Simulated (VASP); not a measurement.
# MgZn3 (Pm-3m) in VASP: settings compared

MgZn3 is run at these levels: BLYP, LDA, PBEsol; tasks: single point.

All numbers are computed with VASP 6.6.1; they aren't measurements. Logs are shortened: lines on timing, memory, paths and dates and some standing lists are left out, and cuts for length are marked.

## 1. The cell of the first run

It takes space group Pm-3m (No. 221, cubic). The conventional cell has a = 3.966 Å, b = 3.966 Å, c = 3.966 Å, α = 90.00°, β = 90.00°, γ = 90.00°. Within 3.7 Å of Mg (site symmetry m-3m) lie 12 Zn at 2.80 Å. Within 3.7 Å of Zn (site symmetry 4/mmm) lie 4 Mg at 2.80 Å and 8 Zn at 2.80 Å.

## 2. Single point, BLYP

The input, INCAR:

```
SYSTEM = MgZn3
PREC = Accurate
ENCUT = 600
EDIFF = 1E-6
ISMEAR = 1
SIGMA = 0.1
LREAL = .False.
LASPH = .True.
NELM = 120
ALGO = Normal
ISIF = 2
LWAVE = .False.
LCHARG = .True.
GGA = B5
ALDAX = 1.0
AGGAX = 1.0
AGGAC = 1.0
ALDAC = 0.0
LELF = .True.
LVHAR = .True.
NBANDS = 27
GGA_COMPAT = .False.
```

The input, KPOINTS:

```
regular mesh
0
Gamma
  7 7 7
  0 0 0
```

The input, POSCAR:

```
MgZn3
1.0
    3.9662860000      0.0000000000      0.0000000000
    0.0000000000      3.9662860000      0.0000000000
    0.0000000000      0.0000000000      3.9662860000
Mg Zn
1 3
Direct
    0.0000000000      0.0000000000      0.0000000000
    0.5000000000      0.5000000000      0.0000000000
    0.5000000000      0.0000000000      0.5000000000
    0.0000000000      0.5000000000      0.5000000000
```

Potentials or basis: VASP PAW PBE potentials, release 64 (Mg, Zn).

The run is started by

```bash
$ cat potpaw_PBE.64/Mg/POTCAR potpaw_PBE.64/Zn/POTCAR > POTCAR
$ mpirun -np 1 vasp_std > vasp.out
```

OUTCAR:

```text
SYSTEM = MgZn3
   PREC = Accurate
   ENCUT = 600
   EDIFF = 1E-6
   ISMEAR = 1
   LREAL = .False.
   LASPH = .True.
   NELM = 120
   ISIF = 2
   GGA = B5

 ion  position               nearest neighbor table
   1  0.000  0.000  0.000-   2 2.80   3 2.80   4 2.80   3 2.80   4 2.80   2 2.80   4 2.80   4 2.80
                             2 2.80   3 2.80   3 2.80   2 2.80
   2  0.500  0.500  0.000-   1 2.80   3 2.80   4 2.80   3 2.80   4 2.80   1 2.80   3 2.80   3 2.80
                             1 2.80   4 2.80   4 2.80   1 2.80
   3  0.500  0.000  0.500-   1 2.80   2 2.80   4 2.80   1 2.80   2 2.80   2 2.80   4 2.80   2 2.80
                             1 2.80   4 2.80   1 2.80   4 2.80
   4  0.000  0.500  0.500-   1 2.80   2 2.80   3 2.80   1 2.80   2 2.80   1 2.80   3 2.80   1 2.80
                             2 2.80   3 2.80   2 2.80   3 2.80

  LATTYP: Found a simple cubic cell.
 ALAT       =     3.9662860000

  Lattice vectors:

 A1 = (   3.9662860000,   0.0000000000,   0.0000000000)
 A2 = (   0.0000000000,   3.9662860000,   0.0000000000)
 A3 = (   0.0000000000,   0.0000000000,   3.9662860000)

Analysis of symmetry for initial positions (statically):
=====================================================================
 Subroutine PRICEL returns:
 Original cell was already a primitive cell.

 Routine SETGRP: Setting up the symmetry group for a
 simple cubic supercell.

 Subroutine GETGRP returns: Found 48 space group operations
 (whereof 48 operations were pure point group operations)
 out of a pool of 48 trial point group operations.

The static configuration has the point symmetry O_h .

Analysis of symmetry for dynamics (positions and initial velocities):
=====================================================================
 Subroutine PRICEL returns:
 Original cell was already a primitive cell.

 Routine SETGRP: Setting up the symmetry group for a
 simple cubic supercell.

 Subroutine GETGRP returns: Found 48 space group operations
 (whereof 48 operations were pure point group operations)
 out of a pool of 48 trial point group operations.

The dynamic configuration has the point symmetry O_h .

 Subroutine INISYM returns: Found 48 space group operations
 (whereof 48 operations are pure point group operations),
 and found     1 'primitive' translations

----------------------------------------------------------------------------------------

                                     Primitive cell

[... 89 lines left out ...]
   EDIFF  = 0.1E-05   stopping-criterion for ELM
   LREAL  =      F    real-space projection
   EDIFFG = 0.1E-04   stopping-criterion for IOM
   NSW    =      0    number of steps for IOM
   IBRION =     -1    ionic relax: 0-MD 1-quasi-New 2-CG
   NFREE  =      0    steps in history (QN), initial steepest desc. (CG)
   ISIF   =      2    stress and relaxation
   ISYM   =      2    0-nonsym 1-usesym 2-fastsym
   POTIM  = 0.5000    time-step for ionic-motion
   TEBEG  =    0.0;   TEEND  =   0.0 temperature during run
   PSTRESS=    0.0 pullay stress
   NELECT =      38.0000    total number of electrons
   NUPDOWN=      -1.0000    fix difference up-down
   EMIN   =  10.00;   EMAX   =-10.00  energy-range for DOS
   EFERMI =   0.00;   METHOD = LEGACY
   ISMEAR =     1;   SIGMA  =   0.10  broadening in eV -4-tet -1-fermi 0-gaus
   EFERMI_NEDOS =   21; number of points for ismear=-14 and -15
   IALGO  =     38    algorithm
   IMIX   =      4    mixing-type and parameters
     AMIX     =   0.40;   BMIX     =  1.00
     AMIX_MAG =   1.60;   BMIX_MAG =  1.00
  volume/ion in A,a.u.               =      15.60       105.27
  Fermi-wavevector in a.u.,A,eV,Ry     =   1.387667  2.622311 26.199656  1.925620
  Thomas-Fermi vector in A             =   2.511867
   LORBIT       =      0    0 simple, 1 ext, 2 COOP (PROOUT), +10 PAW based schemes
   GGA     = B5    functional components
   LHFCALC =     F    Hartree Fock is set to
   AEXX    =    0.0000 exact exchange contribution
   IVDW    =     0    specifies the selected vdW correction
   LEPSILON=     F    determine dielectric tensor
   LRPA    =     F    only Hartree local field effects (RPA)
 non-spin polarized calculation
 Methfessel and Paxton  Order N= 1 SIGMA  =   0.10
  energy-cutoff  :      600.00
  volume of cell :       62.40
 maximum number of plane-waves:      2103
 NGX is ok and might be reduce to    32
   NGX = 15   NGY = 15   NGZ = 15

 number of electron      38.0000026 magnetization

 Free energy of the ion-electron system (eV)
  ---------------------------------------------------
  ext. energy  EPLUGINS =         0.00000000
  ---------------------------------------------------
  free energy    TOTEN  =        -2.04424695 eV

  energy without entropy =       -2.04370236  energy(sigma->0) =       -2.04406542

 E-fermi :   4.0249     XC(G=0): -10.4756

 val. band max:        4.0220919265   @ k =   0.4286   0.2857   0.2857
 cond. band min:       4.1054253397   @ k =   0.4286   0.4286   0.2857
 fundamental gap:      0.0833334132
 Fermi energy:         4.0248811452

 k-point     1 :       0.0000    0.0000    0.0000
  band No.  band energies     occupation
      1      -5.9230      2.00000
      2      -4.4193      2.00000
      3      -4.2515      2.00000
      4      -4.2515      2.00000
      5      -4.2515      2.00000
      6      -4.1756      2.00000
[... 589 lines left out ...]
     26      17.5026      0.00000
     27      17.7755      0.00000

------------------------ aborting loop because EDIFF is reached ----------------------------------------

  FORCE on cell =-STRESS in cart. coord.  units (eV):
  Direction    XX          YY          ZZ          XY          YZ          ZX
  --------------------------------------------------------------------------------------
  -------------------------------------------------------------------------------------
  Total        2.8395086      2.8395086      2.8395086     -0.0000000     -0.0000000      0.0000000
  in kB       72.9124489     72.9124489     72.9124489     -0.0000000     -0.0000000      0.0000000
  external PRESSURE =      72.9124489 kB  Pullay stress =       0.0000000 kB

 VOLUME and BASIS-vectors are now :
 -----------------------------------------------------------------------------
  energy-cutoff  :      600.00
  volume of cell :       62.40
      direct lattice vectors                 reciprocal lattice vectors
     3.966286000  0.000000000  0.000000000     0.252125036  0.000000000  0.000000000
     0.000000000  3.966286000  0.000000000     0.000000000  0.252125036  0.000000000
     0.000000000  0.000000000  3.966286000     0.000000000  0.000000000  0.252125036

 POSITION                                       TOTAL-FORCE (eV/Angst)
 -----------------------------------------------------------------------------------
      0.00000      0.00000      0.00000         0.000000      0.000000      0.000000
      1.98314      1.98314      0.00000         0.000000      0.000000      0.000000
      1.98314      0.00000      1.98314         0.000000      0.000000      0.000000
      0.00000      1.98314      1.98314         0.000000      0.000000      0.000000
 -----------------------------------------------------------------------------------
    total drift:                                0.000000     -0.000000     -0.000000

  FREE ENERGIE OF THE ION-ELECTRON SYSTEM (eV)
  ---------------------------------------------------
  free  energy   TOTEN  =        -2.0442469466 eV

  energy  without entropy=       -2.0437023639  energy(sigma->0) =       -2.04406542
```

stdout:

```text
POSCAR found type information on POSCAR MgZn
 POSCAR found :  2 types and       4 ions
 scaLAPACK will be used
 -----------------------------------------------------------------------------
|                                                                             |
|                                                                             |
|     You enforced a specific xc type in the INCAR file but a different       |
|     I HOPE YOU KNOW WHAT YOU ARE DOING!                                     |
|                                                                             |
 -----------------------------------------------------------------------------

 LDA part: xc-table for (Slater(with rela. corr.)+VWN5), standard interpolation
 POSCAR, INCAR and KPOINTS ok, starting setup
 FFT: planning ... GRIDC
 FFT: planning ... GRID_SOFT
 FFT: planning ... GRID
 WAVECAR not read
 entering main loop
```

It took 40 s on 1 thread of Intel Xeon (Emerald Rapids), shared host; peak memory 0.19 GiB.

Results:

```yaml
Free_energy: -2.0442 eV
Pressure: 7.3 GPa
Band_gap_on_the_k_mesh: zero (bands 19 and 20 overlap by 2.79 eV)
```

Caveat: the cell stands under pressure; the PAW data sets were made with another functional, which shifts forces and pressure a little.

## 3. Single point, LDA

The input, INCAR:

```
SYSTEM = MgZn3
  PREC = Accurate
  ENCUT = 600
  EDIFF = 1E-6
  ISMEAR = 1
  SIGMA = 0.1
  LREAL = .False.
  LASPH = .True.
  NELM = 120
  ALGO = Normal
  ISIF = 2
  LWAVE = .False.
  LCHARG = .False.
  NBANDS = 27
  GGA_COMPAT = .False.
```

The input, KPOINTS:

```
Automatic mesh
0
Gamma
  7 7 7
  0 0 0
```

POSCAR is that of step 2.

Potentials or basis: VASP PAW LDA potentials, release 64 (Mg, Zn).

The run is started by

```bash
$ cat potpaw_LDA.64/Mg/POTCAR potpaw_LDA.64/Zn/POTCAR > POTCAR
$ mpirun -np 1 vasp_std > vasp.out
```

Wall time 19 s (1 thread of Intel Xeon (Emerald Rapids), shared host); peak memory 0.17 GiB.

Results (log left out):

* Free energy: -7.7626 eV
* Pressure: -3.7 GPa
* Band gap on the k mesh: zero (bands 19 and 20 overlap by 2.74 eV)

Levels at points of the mesh, in eV from the Fermi level:
| k point | band 15 | band 16 | band 17 | band 18 | band 19 | band 20 | band 21 | band 22 | band 23 | band 24 |
| --- | --- | --- | --- | --- | --- | --- | --- | --- | --- | --- |
| (0.00, 0.00, 0.00) | -7.11 | -7.11 | -0.90 | -0.90 | -0.90 | 0.70 | 0.70 | 3.33 | 7.87 | 7.87 |

Caveat: the cell stands under tension.

## 4. Single point, PBEsol

The input, INCAR:

```
SYSTEM = MgZn3
  PREC = Accurate
  ENCUT = 600
  EDIFF = 1E-6
  ISMEAR = 1
  SIGMA = 0.1
  LREAL = .FALSE.
  LASPH = .TRUE.
  NELM = 120
  ALGO = Normal
  ISIF = 2
  LWAVE = .FALSE.
  LCHARG = .TRUE.
  GGA = PS
  LELF = .TRUE.
  LVHAR = .TRUE.
  NBANDS = 27
  GGA_COMPAT = .FALSE.
```

The input, KPOINTS:

```
Automatic mesh
0
G
  7 7 7
  0 0 0
```

POSCAR is that of step 3.

Potentials or basis: VASP PAW PBE potentials, release 64 (Mg, Zn).

The run is started by

```bash
$ cat potpaw_PBE.64/Mg/POTCAR potpaw_PBE.64/Zn/POTCAR > POTCAR
$ mpirun -np 1 vasp_std > vasp.out
```

OUTCAR:

```text
SYSTEM = MgZn3
   PREC = Accurate
   ENCUT = 600
   EDIFF = 1E-6
   ISMEAR = 1
   LREAL = .FALSE.
   LASPH = .TRUE.
   NELM = 120
   ISIF = 2
   GGA = PS

 ion  position               nearest neighbor table
   1  0.000  0.000  0.000-   2 2.80   3 2.80   4 2.80   3 2.80   4 2.80   2 2.80   4 2.80   4 2.80
                             2 2.80   3 2.80   3 2.80   2 2.80
   2  0.500  0.500  0.000-   1 2.80   3 2.80   4 2.80   3 2.80   4 2.80   1 2.80   3 2.80   3 2.80
                             1 2.80   4 2.80   4 2.80   1 2.80
   3  0.500  0.000  0.500-   1 2.80   2 2.80   4 2.80   1 2.80   2 2.80   2 2.80   4 2.80   2 2.80
                             1 2.80   4 2.80   1 2.80   4 2.80
   4  0.000  0.500  0.500-   1 2.80   2 2.80   3 2.80   1 2.80   2 2.80   1 2.80   3 2.80   1 2.80
                             2 2.80   3 2.80   2 2.80   3 2.80

  LATTYP: Found a simple cubic cell.
 ALAT       =     3.9662860000

  Lattice vectors:

 A1 = (   3.9662860000,   0.0000000000,   0.0000000000)
 A2 = (   0.0000000000,   3.9662860000,   0.0000000000)
 A3 = (   0.0000000000,   0.0000000000,   3.9662860000)

Analysis of symmetry for initial positions (statically):
=====================================================================
 Subroutine PRICEL returns:
 Original cell was already a primitive cell.
[... 174 lines left out ...]
 fundamental gap:      0.3173545528
 Fermi energy:         3.4124805214

 k-point     1 :       0.0000    0.0000    0.0000
  band No.  band energies     occupation
      1      -6.5884      2.00000
      2      -4.8910      2.00000
      3      -4.6970      2.00000
      4      -4.6970      2.00000
      5      -4.6970      2.00000
      6      -4.6304      2.00000
[... 589 lines left out ...]
     26      17.0767      0.00000
     27      17.2566      0.00000

------------------------ aborting loop because EDIFF is reached ----------------------------------------

  FORCE on cell =-STRESS in cart. coord.  units (eV):
  Direction    XX          YY          ZZ          XY          YZ          ZX
  --------------------------------------------------------------------------------------
  -------------------------------------------------------------------------------------
  Total       -0.1098343     -0.1098343     -0.1098343     -0.0000000      0.0000000     -0.0000000
  in kB       -2.8203067     -2.8203067     -2.8203067     -0.0000000      0.0000000     -0.0000000
  external PRESSURE =      -2.8203067 kB  Pullay stress =       0.0000000 kB

 VOLUME and BASIS-vectors are now :
 -----------------------------------------------------------------------------
  energy-cutoff  :      600.00
  volume of cell :       62.40
      direct lattice vectors                 reciprocal lattice vectors
     3.966286000  0.000000000  0.000000000     0.252125036  0.000000000  0.000000000
     0.000000000  3.966286000  0.000000000     0.000000000  0.252125036  0.000000000
     0.000000000  0.000000000  3.966286000     0.000000000  0.000000000  0.252125036

 POSITION                                       TOTAL-FORCE (eV/Angst)
 -----------------------------------------------------------------------------------
      0.00000      0.00000      0.00000         0.000000      0.000000      0.000000
      1.98314      1.98314      0.00000         0.000000      0.000000      0.000000
      1.98314      0.00000      1.98314         0.000000      0.000000      0.000000
      0.00000      1.98314      1.98314         0.000000      0.000000      0.000000
 -----------------------------------------------------------------------------------
    total drift:                                0.000000     -0.000000     -0.000000

  FREE ENERGIE OF THE ION-ELECTRON SYSTEM (eV)
  ---------------------------------------------------
  free  energy   TOTEN  =        -6.6475821676 eV

  energy  without entropy=       -6.6463652835  energy(sigma->0) =       -6.64717654
```

Wall time 19 s (1 thread of Intel Xeon (Emerald Rapids), shared host); peak memory 0.19 GiB.

What came out:

```
Free energy            : -6.6476 eV
Pressure               : -0.3 GPa
Band gap on the k mesh : zero (bands 19 and 20 overlap by 2.72 eV)
```

Levels at points of the mesh, in eV from the Fermi level:
```tsv
k point	band 17	band 18	band 19	band 20	band 21	band 22
(0.00, 0.00, 0.00)	-0.93	-0.93	-0.93	0.72	0.72	3.32
```

Caveat: the PAW data sets were made with another functional, which shifts forces and pressure a little.

## 5. Overview

```tsv
level	potentials or basis	gap on the mesh (eV)	pressure (GPa)
BLYP	VASP PAW PBE potentials, release 64 (Mg, Zn)	none	7.3
LDA	VASP PAW LDA potentials, release 64 (Mg, Zn)	none	-3.7
PBEsol	VASP PAW PBE potentials, release 64 (Mg, Zn)	none	-0.3
```

Alike in all rows: task single point; no spin polarisation; cell as given; k mesh 7 × 7 × 7; cutoff (eV) 600; smearing methfessel-paxton 0.1 eV.

Caveats: the PAW data sets were made with another functional, which shifts forces and pressure a little (at least some runs); the cell stands under pressure (at least some runs); the cell stands under tension (at least some runs).

Absolute energies hang on the potentials; compare differences alone.

The gap in the log of VASP goes by the Fermi energy; the results here count the filled bands.